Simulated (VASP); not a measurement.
**TePb: cell size and functional**

Aim: relax TePb at several levels of theory and compare the cells. The starting structure is a measured crystal structure from the Crystallography Open Database. The first relaxation on each setting starts from this cell expanded by 3 % in volume.

Main program and level: VASP 6.6.1; Kohn-Sham DFT with plane waves and PAW; PBEsol, LDA, PBE, PBEsol + D3(BJ), r2SCAN and r2SCAN + rVV10.

### Step 1. The structure

The structure is cubic, space group Fm-3m (No. 225). The conventional cell has a = 6.462 Å, b = 6.462 Å, c = 6.462 Å, α = 90.00°, β = 90.00°, γ = 90.00°. Nearest to Pb lie 6 Te at 3.23 Å. Nearest to Te lie 6 Pb at 3.23 Å. Farther neighbours and most contacts between anions are not listed.

As a file:

```
Pb Te
1.0
     0.00000    3.23100    3.23100
     3.23100    0.00000    3.23100
     3.23100    3.23100    0.00000
Pb Te
1 1
Cartesian
  0.0000 0.0000 0.0000
  3.2310 3.2310 3.2310
```

### Step 2. Relaxation with PBEsol

PBEsol restores the gradient expansion of exchange and is tuned for the cells of solids. This run starts from the cell of an earlier relaxation, which isn't shown; the restart sets up the plane waves anew.

Contents of INCAR:

```
SYSTEM = TePb
PREC = Accurate
ENCUT = 450
EDIFF = 1E-06
NELM = 100
ISMEAR = 0
SIGMA = 0.03
LREAL = .FALSE.
ALGO = Normal
GGA = PS
NBANDS = 16
LORBIT = 11
LWAVE = .FALSE.
LCHARG = .FALSE.
KPAR = 4
IBRION = 2
NSW = 50
ISIF = 3
EDIFFG = -0.006
```

Contents of POSCAR:

```
TePb
1.0
    0.0000000000      3.2219060388      3.2219060388
    3.2219060388      0.0000000000      3.2219060388
    3.2219060388      3.2219060388      0.0000000000
Pb Te
1 1
Direct
    0.0000000000      0.0000000000      0.0000000000
    0.5000000000      0.5000000000      0.5000000000
```

Contents of KPOINTS:

```
Automatic mesh
0
Gamma
6 6 6
0 0 0
```

The projector-augmented-wave data sets are Pb_d and Te (PBE family, release 64).

Command:

```bash
$ mpirun -np 4 vasp_std
```

Output:

```text
[banner, memory and clock lines left out]
running    4 mpi-ranks, on    1 nodes
 distrk:  each k-point on    1 cores,    4 groups
 distr:  one band on    1 cores,    1 groups

 POSCAR found type information on POSCAR PbTe
 POSCAR found :  2 types and       2 ions
|                                                                             |
|               ----> ADVICE to this user running VASP <----                  |
|                                                                             |
|     You enforced a specific xc type in the INCAR file but a different       |
|     [... a line on the potential file left out ...]
|     I HOPE YOU KNOW WHAT YOU ARE DOING!                                     |
|                                                                             |

 LDA part: xc-table for (Slater+PW92), standard interpolation
 POSCAR, INCAR and KPOINTS ok, starting setup
 FFT: planning ... GRIDC
 FFT: planning ... GRID_SOFT
 FFT: planning ... GRID
 WAVECAR not read
 entering main loop
       N       E                     dE             d eps       ncg     rms          rms(c)
DAV:   1     0.143314874131E+03    0.14331E+03   -0.85649E+03   512   0.110E+03
DAV:   2     0.911181040106E+00   -0.14240E+03   -0.13917E+03   544   0.293E+02
DAV:   3    -0.814970007924E+01   -0.90609E+01   -0.90312E+01   656   0.800E+01
DAV:   4    -0.836722116980E+01   -0.21752E+00   -0.21747E+00   632   0.151E+01
DAV:   5    -0.837759756837E+01   -0.10376E-01   -0.10376E-01   720   0.281E+00    0.345E+00
DAV:   6    -0.826577133357E+01    0.11183E+00   -0.25192E-01   728   0.391E+00    0.216E+00
DAV:   7    -0.825993357001E+01    0.58378E-02   -0.75796E-02   680   0.153E+00    0.892E-01
DAV:   8    -0.826015877140E+01   -0.22520E-03   -0.83544E-03   656   0.947E-01    0.125E-01
DAV:   9    -0.826010989885E+01    0.48873E-04   -0.91531E-04   792   0.306E-01    0.407E-02
DAV:  10    -0.826011632271E+01   -0.64239E-05   -0.94425E-05   680   0.846E-02    0.212E-02
DAV:  11    -0.826011867442E+01   -0.23517E-05   -0.11737E-05   680   0.228E-02    0.107E-02
DAV:  12    -0.826011866709E+01    0.73258E-08   -0.46863E-07   440   0.736E-03
   1 F= -.82601187E+01 E0= -.82601187E+01  d E =-.826012E+01
 curvature:   0.00 expect dE= 0.000E+00 dE for cont linesearch  0.000E+00
 trial: gam= 0.00000 g(F)=  0.206E-59 g(S)=  0.516E-07 ort = 0.000E+00 (trialstep = 0.100E+01)
 search vector abs. value=  0.517E-07
 reached required accuracy - stopping structural energy minimisation
```

It took 5.6 s on 4 MPI ranks of AMD EPYC 9R14 (Zen 4), shared host; peak memory 0.6 GiB.

Lines that name or quote the potential files are left out of all logs, and their timing lines are given in words.

OUTCAR, selected parts (step 2):

```text
ion  position               nearest neighbor table
   1  0.000  0.000  0.000-   2 3.22   2 3.22   2 3.22   2 3.22   2 3.22   2 3.22
   2  0.500  0.500  0.500-   1 3.22   1 3.22   1 3.22   1 3.22   1 3.22   1 3.22

  LATTYP: Found a face centered cubic cell.
 ALAT       =     6.4438120776

 Subroutine GETGRP returns: Found 48 space group operations
 (whereof 48 operations were pure point group operations)

The static configuration has the point symmetry O_h .

 Found     16 irreducible k-points:

   k-points           NKPTS =     16   k-points in BZ     NKDIM =     16   number of bands    NBANDS=     16

   dimension x,y,z NGX =    32 NGY =   32 NGZ =   32
   dimension x,y,z NGXF=    64 NGYF=   64 NGZF=   64

   ENCUT  =  450.0 eV  33.07 Ry    5.75 a.u.   7.88  7.88  7.88*2*pi/ulx,y,z

   NELECT =      20.0000    total number of electrons

 k-points in reciprocal lattice and weights: Automatic mesh
   0.00000000  0.00000000  0.00000000       0.005
   0.16666667  0.00000000  0.00000000       0.037
   0.33333333  0.00000000  0.00000000       0.037
   0.50000000  0.00000000  0.00000000       0.019
   0.16666667  0.16666667  0.00000000       0.028
   0.33333333  0.16666667  0.00000000       0.111
   0.50000000  0.16666667  0.00000000       0.111
  -0.33333333  0.16666667  0.00000000       0.111
  -0.16666667  0.16666667  0.00000000       0.056
[...]
-0.33333333  0.33333333  0.16666667       0.111
  -0.33333333  0.50000000  0.16666667       0.056

 average (electrostatic) potential at core
       1 -91.3745       2 -88.0551

 E-fermi :   5.7375

 k-point     1 :       0.0000    0.0000    0.0000
  band No.  band energies     occupation
    ...
      6      -6.5348      2.00000
      7      -0.0240      2.00000
      8       4.2039      2.00000
      9       4.2039      2.00000
     10       4.2039      2.00000
     11       9.6359      0.00000
     12       9.6359      0.00000
     13       9.6359      0.00000
     14      11.3079      0.00000
     15      11.3079      0.00000
    ...

 k-point     2 :       0.1667    0.0000    0.0000
  band No.  band energies     occupation
    ...
      6      -6.2948      2.00000
      7      -0.7707      2.00000
      8       4.2762      2.00000
      9       4.2762      2.00000
     10       4.6012      2.00000
     11       8.4251      0.00000
     12       8.6870      0.00000
     13       8.6870      0.00000
     14      11.1329      0.00000
     15      11.8212      0.00000
    ...

 k-point     3 :       0.3333    0.0000    0.0000
  band No.  band energies     occupation
    ...
      6      -5.6380      2.00000
      7      -2.1966      2.00000
      8       4.4937      2.00000
      9       4.4937      2.00000
     10       5.1782      2.00000
     11       6.9684      0.00000
     12       7.3827      0.00000
     13       7.3827      0.00000
     14      12.0855      0.00000
     15      13.1940      0.00000
    ...

  Total       -0.0008445     -0.0008445     -0.0008445      0.0000000     -0.0000000     -0.0000000
  in kB       -0.0202263     -0.0202263     -0.0202263      0.0000000     -0.0000000     -0.0000000
  external PRESSURE =      -0.0202263 kB  Pullay stress =       0.0000000 kB

  energy-cutoff  :      450.00
  volume of cell :       66.89
      direct lattice vectors                 reciprocal lattice vectors
     0.000000000  3.221906039  3.221906039    -0.155187642  0.155187642  0.155187642
     3.221906039  0.000000000  3.221906039     0.155187642 -0.155187642  0.155187642
     3.221906039  3.221906039  0.000000000     0.155187642  0.155187642 -0.155187642

 POSITION                                       TOTAL-FORCE (eV/Angst)
 -----------------------------------------------------------------------------------
      0.00000      0.00000      0.00000         0.000000     -0.000000      0.000000
      3.22191      3.22191      3.22191        -0.000000      0.000000     -0.000000
 -----------------------------------------------------------------------------------
    total drift:                                0.000000     -0.000000     -0.000000

  FREE ENERGIE OF THE ION-ELECTRON SYSTEM (eV)
  ---------------------------------------------------
  free  energy   TOTEN  =        -8.2601186671 eV

  energy  without entropy=       -8.2601186671  energy(sigma->0) =       -8.26011867

 reached required accuracy - stopping structural energy minimisation

 total charge
# of ion       s       p       d       tot
------------------------------------------
    1        1.448   0.588   9.831  11.866
    2        1.377   1.988   0.019   3.384
--------------------------------------------------
tot          2.825   2.576   9.850  15.251

[... 3 further parts left out ...]
```

CONTCAR:

```
TePb
   1.00000000000000
     0.0000000000000000    3.2219060387999998    3.2219060387999998
     3.2219060387999998    0.0000000000000000    3.2219060387999998
     3.2219060387999998    3.2219060387999998    0.0000000000000000
  Pb              Te
     1     1
Direct
     0.0000000000000000    0.0000000000000000    0.0000000000000000
     0.5000000000000000    0.5000000000000000    0.5000000000000000
```

The PAW data sets were made with PBE, which is usual practice but a small mismatch for other functionals. The run keeps the 48 symmetry operations of its start, so it cannot find a distortion of lower symmetry.

With PBEsol the relaxed cell holds 33.446 Å³ an atom, -0.84 % against the measured cell, with a = 6.444 Å.

### Step 3. Relaxation with LDA

LDA, the lowest rung, knows the local density alone. This run starts from the cell of an earlier relaxation, which isn't shown; the restart sets up the plane waves anew.

Edit INCAR of step 2 so:

```diff
@@ -9,3 +9,3 @@
 ALGO = Normal
-GGA = PS
+GGA = CA
 NBANDS = 16
```

Contents of POSCAR:

```
TePb
1.0
    0.0000000000      3.1928685457      3.1928685457
    3.1928685457      0.0000000000      3.1928685457
    3.1928685457      3.1928685457      0.0000000000
Pb Te
1 1
Direct
    0.0000000000      0.0000000000      0.0000000000
    0.5000000000      0.5000000000      0.5000000000
```

KPOINTS is that of step 2.

PAW data sets: Pb_d and Te (LDA family, release 64).

Command:

```bash
$ mpirun -np 4 vasp_std
```

Output:

```text
[banner, memory and clock lines left out]
running    4 mpi-ranks, on    1 nodes
[...]
LDA part: xc-table for (Slater(with rela. corr.)+CA(PZ))
 , standard interpolation
 POSCAR, INCAR and KPOINTS ok, starting setup
[...]
entering main loop
       N       E                     dE             d eps       ncg     rms          rms(c)
DAV:   1     0.143807738470E+03    0.14381E+03   -0.85027E+03   512   0.107E+03
DAV:   2    -0.183349558887E+00   -0.14399E+03   -0.14087E+03   576   0.287E+02
DAV:   3    -0.867184329260E+01   -0.84885E+01   -0.84708E+01   648   0.770E+01
DAV:   4    -0.888617218012E+01   -0.21433E+00   -0.21430E+00   688   0.150E+01
[...]
DAV:  10    -0.877602398001E+01    0.85963E-05   -0.66454E-05   712   0.693E-02    0.224E-02
DAV:  11    -0.877602488137E+01   -0.90136E-06   -0.13806E-05   688   0.235E-02    0.102E-02
DAV:  12    -0.877602490406E+01   -0.22683E-07   -0.68699E-07   456   0.851E-03
   1 F= -.87760249E+01 E0= -.87760249E+01  d E =-.877602E+01
[...]
reached required accuracy - stopping structural energy minimisation
```

The job ended after 4.6 s (4 MPI ranks; peak memory 0.52 GiB).

From OUTCAR (step 3):

```text
  Total        0.0013495      0.0013495      0.0013495     -0.0000000      0.0000000     -0.0000000
  in kB        0.0332122      0.0332122      0.0332122     -0.0000000      0.0000000     -0.0000000
  external PRESSURE =       0.0332122 kB  Pullay stress =       0.0000000 kB

 POSITION                                       TOTAL-FORCE (eV/Angst)
 -----------------------------------------------------------------------------------
      0.00000      0.00000      0.00000         0.000000      0.000000      0.000000
      3.19287      3.19287      3.19287        -0.000000     -0.000000     -0.000000
 -----------------------------------------------------------------------------------
    total drift:                                0.000000     -0.000000     -0.000000

  FREE ENERGIE OF THE ION-ELECTRON SYSTEM (eV)
  ---------------------------------------------------
  free  energy   TOTEN  =        -8.7760249041 eV

  energy  without entropy=       -8.7760249041  energy(sigma->0) =       -8.77602490

[... 2 parts as in an earlier step ...]

[... 2 further parts left out ...]
[key lines of the parts left out:]
E-fermi :   6.0902
```

With LDA the relaxed cell holds 32.549 Å³ an atom, -3.50 % against the measured cell, with a = 6.386 Å. That is -2.68 % from PBEsol.

### Step 4. Relaxation with PBE

PBE, the usual starting point, adds the gradient of the density. This run starts from the cell of an earlier relaxation, which isn't shown; the restart sets up the plane waves anew.

Edit INCAR of step 3 so:

```diff
@@ -9,3 +9,3 @@
 ALGO = Normal
-GGA = CA
+GGA = PE
 NBANDS = 16
```

Contents of POSCAR:

```
TePb
1.0
    0.0000000000      3.2845891969      3.2845891969
    3.2845891969      0.0000000000      3.2845891969
    3.2845891969      3.2845891969      0.0000000000
Pb Te
1 1
Direct
    0.0000000000      0.0000000000      0.0000000000
    0.5000000000      0.5000000000      0.5000000000
```

KPOINTS is that of step 3.

PAW data sets: Pb_d and Te (PBE family, release 64).

Command:

```bash
$ mpirun -np 4 vasp_std
```

Output:

```text
[banner, memory and clock lines left out]
running    4 mpi-ranks, on    1 nodes
[...]
LDA part: xc-table for (Slater+PW92), standard interpolation
 POSCAR, INCAR and KPOINTS ok, starting setup
[...]
entering main loop
       N       E                     dE             d eps       ncg     rms          rms(c)
DAV:   1     0.147056531178E+03    0.14706E+03   -0.81901E+03   512   0.105E+03
DAV:   2     0.189908534598E+01   -0.14516E+03   -0.14089E+03   568   0.294E+02
DAV:   3    -0.743402269972E+01   -0.93331E+01   -0.93014E+01   640   0.795E+01
DAV:   4    -0.766148607122E+01   -0.22746E+00   -0.22742E+00   664   0.155E+01
[...]
DAV:  10    -0.752421723795E+01   -0.59042E-04   -0.15392E-04   632   0.854E-02    0.210E-02
DAV:  11    -0.752422360379E+01   -0.63658E-05   -0.20602E-05   680   0.340E-02    0.693E-03
DAV:  12    -0.752422388421E+01   -0.28041E-06   -0.12051E-06   536   0.130E-02
   1 F= -.75242239E+01 E0= -.75242239E+01  d E =-.752422E+01
[...]
reached required accuracy - stopping structural energy minimisation
```

Elapsed: 5.4 s, on 4 MPI ranks; peak memory 0.62 GiB; 18 s of CPU time.

OUTCAR, selected parts (step 4):

```text
  Total       -0.0053851     -0.0053851     -0.0053851     -0.0000000      0.0000000     -0.0000000
  in kB       -0.1217389     -0.1217389     -0.1217389     -0.0000000      0.0000000     -0.0000000
  external PRESSURE =      -0.1217389 kB  Pullay stress =       0.0000000 kB

 POSITION                                       TOTAL-FORCE (eV/Angst)
 -----------------------------------------------------------------------------------
      0.00000      0.00000      0.00000         0.000000      0.000000      0.000000
      3.28459      3.28459      3.28459        -0.000000     -0.000000     -0.000000
 -----------------------------------------------------------------------------------
    total drift:                                0.000000     -0.000000     -0.000000

  FREE ENERGIE OF THE ION-ELECTRON SYSTEM (eV)
  ---------------------------------------------------
  free  energy   TOTEN  =        -7.5242238842 eV

  energy  without entropy=       -7.5242238842  energy(sigma->0) =       -7.52422388

[... 2 parts as in an earlier step ...]

[... 2 further parts left out ...]
[key lines of the parts left out:]
E-fermi :   5.1811
```

With PBE the relaxed cell holds 35.436 Å³ an atom, +5.06 % against the measured cell, with a = 6.569 Å. That is +5.95 % from PBEsol.

### Step 5. Relaxation with PBEsol + D3(BJ)

D3 with Becke-Johnson damping keeps a finite attraction at short range. This run starts from the cell of an earlier relaxation, which isn't shown; the restart sets up the plane waves anew.

Edit INCAR of step 4 so:

```diff
@@ -9,3 +9,4 @@
 ALGO = Normal
-GGA = PE
+GGA = PS
+IVDW = 12
 NBANDS = 16
```

Contents of POSCAR:

```
TePb
1.0
    0.0000000000      3.1755114644      3.1755114644
    3.1755114644      0.0000000000      3.1755114644
    3.1755114644      3.1755114644      0.0000000000
Pb Te
1 1
Direct
    0.0000000000      0.0000000000      0.0000000000
    0.5000000000      0.5000000000      0.5000000000
```

KPOINTS is that of step 4.

Command:

```bash
$ mpirun -np 4 vasp_std
```

Output:

```text
[banner, memory and clock lines left out]
running    4 mpi-ranks, on    1 nodes
[...]
[... a notice as in an earlier step ...]

 LDA part: xc-table for (Slater+PW92), standard interpolation
 POSCAR, INCAR and KPOINTS ok, starting setup
[...]
entering main loop
       N       E                     dE             d eps       ncg     rms          rms(c)
DAV:   1     0.145464124056E+03    0.14546E+03   -0.86606E+03   512   0.109E+03
DAV:   2     0.108450450824E+01   -0.14438E+03   -0.14085E+03   544   0.296E+02
DAV:   3    -0.812016760401E+01   -0.92047E+01   -0.91031E+01   704   0.802E+01
DAV:   4    -0.833781908455E+01   -0.21765E+00   -0.21762E+00   592   0.151E+01
[...]
DAV:  10    -0.824132539888E+01    0.23360E-05   -0.68460E-05   688   0.771E-02    0.197E-02
DAV:  11    -0.824132741181E+01   -0.20129E-05   -0.18033E-05   680   0.342E-02    0.157E-02
DAV:  12    -0.824132727617E+01    0.13564E-06   -0.12175E-06   512   0.640E-03
   1 F= -.90919514E+01 E0= -.90919514E+01  d E =-.909195E+01
[...]
reached required accuracy - stopping structural energy minimisation
```

It took 5.4 s on 4 MPI ranks; peak memory 0.63 GiB; 18 s of CPU time.

From OUTCAR (step 5):

```text
 Edisp (eV)   -0.85062

  Total       0.00728     0.00728     0.00728     0.00000     0.00000     0.00000
  in kB       0.18205     0.18205     0.18205     0.00000     0.00000     0.00000
  external pressure =        0.18 kB  Pullay stress =        0.00 kB

 POSITION                                       TOTAL-FORCE (eV/Angst)
 -----------------------------------------------------------------------------------
      0.00000      0.00000      0.00000         0.000000      0.000000      0.000000
      3.17551      3.17551      3.17551        -0.000000     -0.000000     -0.000000
 -----------------------------------------------------------------------------------
    total drift:                                0.000000     -0.000000     -0.000000

  FREE ENERGIE OF THE ION-ELECTRON SYSTEM (eV)
  ---------------------------------------------------
  free  energy   TOTEN  =        -9.0919514331 eV

  energy  without entropy=       -9.0919514331  energy(sigma->0) =       -9.09195143

[... 2 parts as in an earlier step ...]

[... 2 further parts left out ...]
[key lines of the parts left out:]
E-fermi :   6.3741
```

With PBEsol + D3(BJ) the relaxed cell holds 32.021 Å³ an atom, -5.06 % against the measured cell, with a = 6.351 Å. That is -4.26 % from PBEsol.

(Part 1 of 2 ends here.)

[Lines on the potential files, build, host, timing and source positions are cut from VASP's logs without a mark.]

[Logs are printed without paths, hosts, clocks, repeated set-up lines and the standing remarks that a program may print on its own settings, such as how far it seeks lower states.]

[Hosts, paths, dates, database ids (printed as entryN), source tags and the programs' standing remarks are cut or masked in the printed files.]
